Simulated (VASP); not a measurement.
# YP2Pd2 (I4/mmm) in VASP: further runs

YP2Pd2 is run at these levels: PBEsol; tasks: single point.

All numbers are computed with VASP 6.6.1; they aren't measurements. Logs are shortened: lines on timing, memory, paths and dates and some standing lists are left out, and cuts for length are marked.

## Step 1: The cell of the first run

Symmetry: I4/mmm, No. 139, tetragonal system. The conventional cell has a = 4.016 Å, b = 4.016 Å, c = 9.690 Å, α = 90.00°, β = 90.00°, γ = 90.00°. Within 4.1 Å of Y (site symmetry 4/mmm) lie 10 P at 3.04 to 3.77 Å and 8 Pd at 3.15 Å and 4 Y at 4.02 Å. P (site symmetry 4mm) has 1 P at 2.14 Å and 4 Pd at 2.42 Å within 2.8 Å. Within 3.2 Å of Pd (site symmetry -4m2) lie 4 P at 2.42 Å and 4 Pd at 2.84 Å and 4 Y at 3.15 Å.

## Step 2: Single point, PBEsol

INCAR

```
SYSTEM = YP2Pd2
PREC = Accurate ; ENCUT = 520
EDIFF = 1E-6 ; ISMEAR = 1
SIGMA = 0.1 ; LREAL = .FALSE.
LASPH = .TRUE. ; NELM = 80
ALGO = Normal ; ISIF = 2
LWAVE = .FALSE. ; LCHARG = .FALSE.
GGA = PS ; NBANDS = 28
```

KPOINTS

```
regular mesh
0
G
  9 9 9
  0 0 0
```

POSCAR

```
YP2Pd2
1.0
   -2.0081147664      2.0081147664      4.8449753335
    2.0081147664     -2.0081147664      4.8449753335
    2.0081147664      2.0081147664     -4.8449753335
Y P Pd
1 2 2
Direct
    0.0000000000      0.0000000000      0.0000000000
    0.3894394600      0.3894394600      0.0000000000
    0.6105605400      0.6105605400      0.0000000000
    0.7500000000      0.2500000000      0.5000000000
    0.2500000000      0.7500000000      0.5000000000
```

Potentials or basis: VASP PAW PBE potentials, release 64 (Y_sv, P, Pd).

Launch:

```sh
cat potpaw_PBE.64/Y_sv/POTCAR potpaw_PBE.64/P/POTCAR potpaw_PBE.64/Pd/POTCAR > POTCAR
mpirun -np 1 vasp_std > vasp.out
```

OUTCAR:

```text
SYSTEM = YP2Pd2
   PREC = Accurate
   ENCUT = 520
   EDIFF = 1E-6
   ISMEAR = 1
   LREAL = .FALSE.
   LASPH = .TRUE.
   NELM = 80
   ISIF = 2
   GGA = PS

 ion  position               nearest neighbor table
   1  0.000  0.000  0.000-   3 3.04   3 3.04   3 3.04   2 3.04   3 3.04   2 3.04   2 3.04   2 3.04
                             5 3.15   4 3.15   5 3.15   4 3.15   4 3.15   4 3.15   5 3.15   5 3.15
   2  0.389  0.389  0.000-   3 2.14   4 2.42   5 2.42   5 2.42   4 2.42   1 3.04   1 3.04   1 3.04
                             1 3.04
   3  0.611  0.611  0.000-   2 2.14   4 2.42   5 2.42   4 2.42   5 2.42   1 3.04   1 3.04   1 3.04
                             1 3.04
   4  0.750  0.250  0.500-   2 2.42   3 2.42   2 2.42   3 2.42   5 2.84   5 2.84   5 2.84   5 2.84
                             1 3.15   1 3.15   1 3.15   1 3.15
   5  0.250  0.750  0.500-   2 2.42   3 2.42   2 2.42   3 2.42   4 2.84   4 2.84   4 2.84   4 2.84
                             1 3.15   1 3.15   1 3.15   1 3.15

  LATTYP: Found a body centered tetragonal cell.
 ALAT       =     4.0162295328
 C/A-ratio  =     2.4126984247

  Lattice vectors:

 A1 = (  -2.0081147664,   2.0081147664,   4.8449753335)
 A2 = (   2.0081147664,  -2.0081147664,   4.8449753335)
 A3 = (   2.0081147664,   2.0081147664,  -4.8449753335)

Analysis of symmetry for initial positions (statically):
=====================================================================
 Subroutine PRICEL returns:
 Original cell was already a primitive cell.

 Routine SETGRP: Setting up the symmetry group for a
 body centered tetragonal supercell.

 Subroutine GETGRP returns: Found 16 space group operations
 (whereof 16 operations were pure point group operations)
 out of a pool of 16 trial point group operations.

The static configuration has the point symmetry D_4h.

Analysis of symmetry for dynamics (positions and initial velocities):
=====================================================================
 Subroutine PRICEL returns:
 Original cell was already a primitive cell.

 Routine SETGRP: Setting up the symmetry group for a
 body centered tetragonal supercell.

 Subroutine GETGRP returns: Found 16 space group operations
 (whereof 16 operations were pure point group operations)
 out of a pool of 16 trial point group operations.

The dynamic configuration has the point symmetry D_4h.

 Subroutine INISYM returns: Found 16 space group operations
 (whereof 16 operations are pure point group operations),
 and found     1 'primitive' translations

----------------------------------------------------------------------------------------

                                     Primitive cell

  volume of cell :      78.1499

  direct lattice vectors                    reciprocal lattice vectors
    -2.008114766  2.008114766  4.844975333     0.000000000  0.248989753  0.103199700
     2.008114766 -2.008114766  4.844975333     0.248989753  0.000000000  0.103199700
     2.008114766  2.008114766 -4.844975333     0.248989753  0.248989753  0.000000000

  length of vectors
     5.615944784  5.615944784  5.615944784     0.269529359  0.269529359  0.352124686

  position of ions in fractional coordinates (direct lattice)
     0.000000000  0.000000000  0.000000000
     0.389439460  0.389439460  0.000000000
     0.610560540  0.610560540  0.000000000
     0.750000000  0.250000000  0.500000000
     0.250000000  0.750000000  0.500000000

  ion indices of the primitive-cell ions
   primitive index   ion index
                 1           1
                 2           2
                 3           3
                 4           4
                 5           5

----------------------------------------------------------------------------------------

 KPOINTS: regular mesh

Automatic generation of k-mesh.
 Grid dimensions read from file:
 generate k-points for:    9    9    9

 Generating k-lattice:

  Cartesian coordinates                     Fractional coordinates (reciprocal lattice)
     0.000000000  0.027665528  0.011466633     0.111111111  0.000000000  0.000000000
     0.027665528  0.000000000  0.011466633     0.000000000  0.111111111  0.000000000
     0.027665528  0.027665528  0.000000000     0.000000000  0.000000000  0.111111111

  Length of vectors
     0.029947707  0.029947707  0.039124965

  Shift w.r.t. Gamma in fractional coordinates (k-lattice)
     0.000000000  0.000000000  0.000000000

 Subroutine IBZKPT returns following result:
 ===========================================

 Found     75 irreducible k-points:

 Following reciprocal coordinates:
            Coordinates               Weight
  0.000000  0.000000  0.000000      1.000000
  0.111111 -0.000000  0.000000      8.000000
  0.222222 -0.000000  0.000000      8.000000
  0.333333 -0.000000  0.000000      8.000000
  0.444444 -0.000000  0.000000      8.000000
  0.111111  0.111111  0.000000      8.000000
[... 16 lines left out ...]
 -0.333333  0.333333  0.000000      4.000000
  0.444444  0.444444  0.000000      8.000000
 [... further k-points ...]
   k-points           NKPTS =     75   k-points in BZ     NKDIM =     75   number of bands    NBANDS=     28
   number of dos      NEDOS =    301   number of ions     NIONS =      5
   total plane-waves  NPLWV =  74088
   dimension x,y,z NGX =    42 NGY =   42 NGZ =   42
   dimension x,y,z NGXF=    84 NGYF=   84 NGZF=   84
   ions per type =               1   2   2
   NGX,Y,Z   is equivalent  to a cutoff of  12.43, 12.43, 12.43 a.u.
   NGXF,Y,Z  is equivalent  to a cutoff of  24.87, 24.87, 24.87 a.u.
 SYSTEM =  YP2Pd2
   PREC   = accura    normal or accurate (medium, high low for compatibility)
   ISTART =      0    job   : 0-new  1-cont  2-samecut
   ICHARG =      2    charge: 1-file 2-atom 10-const
   ISPIN  =      1    spin polarized calculation?
   LNONCOLLINEAR =      F non collinear calculations
   LSORBIT =      F    spin-orbit coupling
   LASPH  =      T    aspherical Exc in radial PAW
   ENCUT  =  520.0 eV  38.22 Ry    6.18 a.u.  10.44 10.44 10.44*2*pi/ulx,y,z
   NELM   =     80;   NELMIN=  2; NELMDL= -5     # of ELM steps
   EDIFF  = 0.1E-05   stopping-criterion for ELM
   LREAL  =      F    real-space projection
   EDIFFG = 0.1E-04   stopping-criterion for IOM
   NSW    =      0    number of steps for IOM
   IBRION =     -1    ionic relax: 0-MD 1-quasi-New 2-CG
   NFREE  =      0    steps in history (QN), initial steepest desc. (CG)
   ISIF   =      2    stress and relaxation
   ISYM   =      2    0-nonsym 1-usesym 2-fastsym
   POTIM  = 0.5000    time-step for ionic-motion
   TEBEG  =    0.0;   TEEND  =   0.0 temperature during run
   PSTRESS=    0.0 pullay stress
   NELECT =      41.0000    total number of electrons
   NUPDOWN=      -1.0000    fix difference up-down
   EMIN   =  10.00;   EMAX   =-10.00  energy-range for DOS
   EFERMI =   0.00;   METHOD = LEGACY
   ISMEAR =     1;   SIGMA  =   0.10  broadening in eV -4-tet -1-fermi 0-gaus
   EFERMI_NEDOS =   21; number of points for ismear=-14 and -15
   IALGO  =     38    algorithm
   IMIX   =      4    mixing-type and parameters
     AMIX     =   0.40;   BMIX     =  1.00
     AMIX_MAG =   1.60;   BMIX_MAG =  1.00
  volume/ion in A,a.u.               =      15.63       105.48
  Fermi-wavevector in a.u.,A,eV,Ry     =   1.320363  2.495124 23.719821  1.743358
  Thomas-Fermi vector in A             =   2.450194
   LORBIT       =      0    0 simple, 1 ext, 2 COOP (PROOUT), +10 PAW based schemes
   GGA     = PS    functional components
   LHFCALC =     F    Hartree Fock is set to
   AEXX    =    0.0000 exact exchange contribution
   IVDW    =     0    specifies the selected vdW correction
   LEPSILON=     F    determine dielectric tensor
   LRPA    =     F    only Hartree local field effects (RPA)
 non-spin polarized calculation
 Methfessel and Paxton  Order N= 1 SIGMA  =   0.10
  energy-cutoff  :      520.00
  volume of cell :       78.15
 maximum number of plane-waves:      2131
 NGX is ok and might be reduce to    42
   NGX = 21   NGY = 21   NGZ = 21

 number of electron      41.0000004 magnetization

 Free energy of the ion-electron system (eV)
  ---------------------------------------------------
  ext. energy  EPLUGINS =         0.00000000
  ---------------------------------------------------
  free energy    TOTEN  =       -35.38845118 eV

  energy without entropy =      -35.38882793  energy(sigma->0) =      -35.38857676

 E-fermi :   9.6879     XC(G=0): -12.1793

 val. band max:        9.6538205645   @ k =  -0.3333  -0.4444   0.1111
 cond. band min:       9.7092581196   @ k =  -0.3333  -0.3333   0.2222
 fundamental gap:      0.0554375552
 Fermi energy:         9.6878844364

 k-point     1 :       0.0000    0.0000    0.0000
  band No.  band energies     occupation
      1     -33.1827      2.00000
      2     -13.2467      2.00000
      3     -13.2278      2.00000
      4     -13.2278      2.00000
      5      -4.5985      2.00000
      6      -0.9470      2.00000
[... 20 lines left out ...]
     27      14.5638      0.00000
     28      14.6249      0.00000

 k-point     2 :       0.1111   -0.0000    0.0000
  band No.  band energies     occupation
      1     -33.1819      2.00000
      2     -13.2476      2.00000
      3     -13.2455      2.00000
      4     -13.2255      2.00000
      5      -4.5051      2.00000
      6      -0.9789      2.00000
[... 20 lines left out ...]
     27      14.3946      0.00000
     28      14.6285      0.00000

 k-point     3 :       0.2222   -0.0000    0.0000
  band No.  band energies     occupation
      1     -33.1801      2.00000
      2     -13.2960      2.00000
      3     -13.2434      2.00000
      4     -13.2197      2.00000
      5      -4.2582      2.00000
      6      -1.0594      2.00000
[... 616 lines left out ...]
      3     -13.3095      2.00000
      4     -13.2284      2.00000
      5      -3.8650      2.00000
      6      -0.8102      2.00000
[... 20 lines left out ...]
     27      13.3567      0.00000
     28      14.4740      0.00000

 k-point    24 :       0.4444    0.4444    0.0000
  band No.  band energies     occupation
      1     -33.1709      2.00000
      2     -13.3414      2.00000
      3     -13.3353      2.00000
      4     -13.2243      2.00000
      5      -3.8042      2.00000
      6      -0.8085      2.00000
[... 20 lines left out ...]
     27      13.5597      0.00000
     28      14.3949      0.00000

 [... further k-points ...]

------------------------ aborting loop because EDIFF is reached ----------------------------------------

  FORCE on cell =-STRESS in cart. coord.  units (eV):
  Direction    XX          YY          ZZ          XY          YZ          ZX
  --------------------------------------------------------------------------------------
  -------------------------------------------------------------------------------------
  Total        1.7804392      1.7804392      2.5994291      0.0000000      0.0000000      0.0000000
  in kB       36.5013654     36.5013654     53.2917455      0.0000000      0.0000000      0.0000000
  external PRESSURE =      42.0981587 kB  Pullay stress =       0.0000000 kB

 VOLUME and BASIS-vectors are now :
 -----------------------------------------------------------------------------
  energy-cutoff  :      520.00
  volume of cell :       78.15
      direct lattice vectors                 reciprocal lattice vectors
    -2.008114766  2.008114766  4.844975333     0.000000000  0.248989753  0.103199700
     2.008114766 -2.008114766  4.844975333     0.248989753  0.000000000  0.103199700
     2.008114766  2.008114766 -4.844975333     0.248989753  0.248989753  0.000000000

 POSITION                                       TOTAL-FORCE (eV/Angst)
 -----------------------------------------------------------------------------------
      0.00000      0.00000      0.00000        -0.000000     -0.000000      0.000000
      0.00000      0.00000      3.77365        -0.000000     -0.000000     -0.268871
      0.00000      0.00000      5.91630         0.000000      0.000000      0.268871
      0.00000      2.00811      2.42249        -0.000000     -0.000000      0.000000
      2.00811      0.00000      2.42249        -0.000000     -0.000000     -0.000000
 -----------------------------------------------------------------------------------
    total drift:                               -0.000000     -0.000000      0.000000

  FREE ENERGIE OF THE ION-ELECTRON SYSTEM (eV)
  ---------------------------------------------------
  free  energy   TOTEN  =       -35.3884511782 eV

  energy  without entropy=      -35.3888279276  energy(sigma->0) =      -35.38857676
```

Wall time 1.7 min (1 thread of Intel Xeon 6975P-C (Granite Rapids), shared host); peak memory 0.39 GiB.

What came out:

| Item | Value |
| --- | --- |
| Free energy | -35.3885 eV |
| Pressure | 4.2 GPa |
| Largest force | 0.269 eV/Å |
| Band gap on the k mesh | zero (an odd number of electrons rules out a gap without spin polarisation) |

Forces on the atoms (eV/Å):
```
Y    0.000  0.000  0.000
P    0.000  0.000 -0.269
P    0.000  0.000  0.269
Pd   0.000  0.000  0.000
Pd   0.000  0.000  0.000
```

Caveat: the cell stands under pressure; the PAW data sets were made with another functional, which shifts forces and pressure a little.

## Step 3: Single point, PBEsol

This run uses another cell than the first one, of 16.12 Å³/atom.

INCAR

```
PREC     = Accurate       # precision mode
ENCUT    = 520            # plane-wave cutoff, eV
EDIFF    = 1E-6           # SCF threshold, eV
ISMEAR   = 1              # smearing method
SIGMA    = 0.1            # smearing width, eV
LREAL    = F              # projectors in reciprocal space
LASPH    = T              # aspherical terms in the spheres
NELM     = 100            # most SCF steps
ALGO     = Normal         # electronic algorithm
ISIF     = 2              # what is computed and relaxed
LWAVE    = F              # write WAVECAR
LCHARG   = F              # write CHGCAR
GGA      = PS             # functional
NBANDS   = 28             # bands
```

KPOINTS

```
Automatic mesh
0
Gamma
  9 9 9
```

Edit POSCAR of step 2 so:

```diff
@@ -2,5 +2,5 @@
 1.0
-   -2.0081147664      2.0081147664      4.8449753335
-    2.0081147664     -2.0081147664      4.8449753335
-    2.0081147664      2.0081147664     -4.8449753335
+   -2.0290341340      2.0290341340      4.8954474589
+    2.0290341340     -2.0290341340      4.8954474589
+    2.0290341340      2.0290341340     -4.8954474589
 Y P Pd
```

Potentials or basis: VASP PAW PBE potentials, release 64 (Y_sv, P, Pd).

Launch:

```sh
cat potpaw_PBE.64/Y_sv/POTCAR potpaw_PBE.64/P/POTCAR potpaw_PBE.64/Pd/POTCAR > POTCAR
mpirun -np 1 vasp_std > vasp.out
```

It took 98 s on 1 thread of Intel Xeon 6975P-C (Granite Rapids), shared host; peak memory 0.39 GiB.

The run converged. Its results:

- Free energy: -35.4144 eV
- Pressure: -0.8 GPa
- Largest force: 0.336 eV/Å
- Band gap on the k mesh: zero (an odd number of electrons rules out a gap without spin polarisation)

Forces in eV/Å, atoms in the order of the input:
```
Y    0.000  0.000  0.000
P    0.000  0.000 -0.336
P    0.000  0.000  0.336
Pd   0.000  0.000  0.000
Pd   0.000  0.000  0.000
```

Stress tensor (GPa, compression positive):
```
-1.20  0.00  0.00
 0.00 -1.20  0.00
 0.00  0.00 -0.07
```

Levels at points of the mesh, in eV from the Fermi level:
| k point | band 19 | band 20 | band 21 | band 22 | band 23 | band 24 |
| --- | --- | --- | --- | --- | --- | --- |
| (0.00, 0.00, 0.00) | -1.32 | -1.25 | -0.57 | -0.57 | 1.59 | 1.88 |

Caveat: the PAW data sets were made with another functional, which shifts forces and pressure a little.

The gap in the log of VASP goes by the Fermi energy; the results here count the filled bands.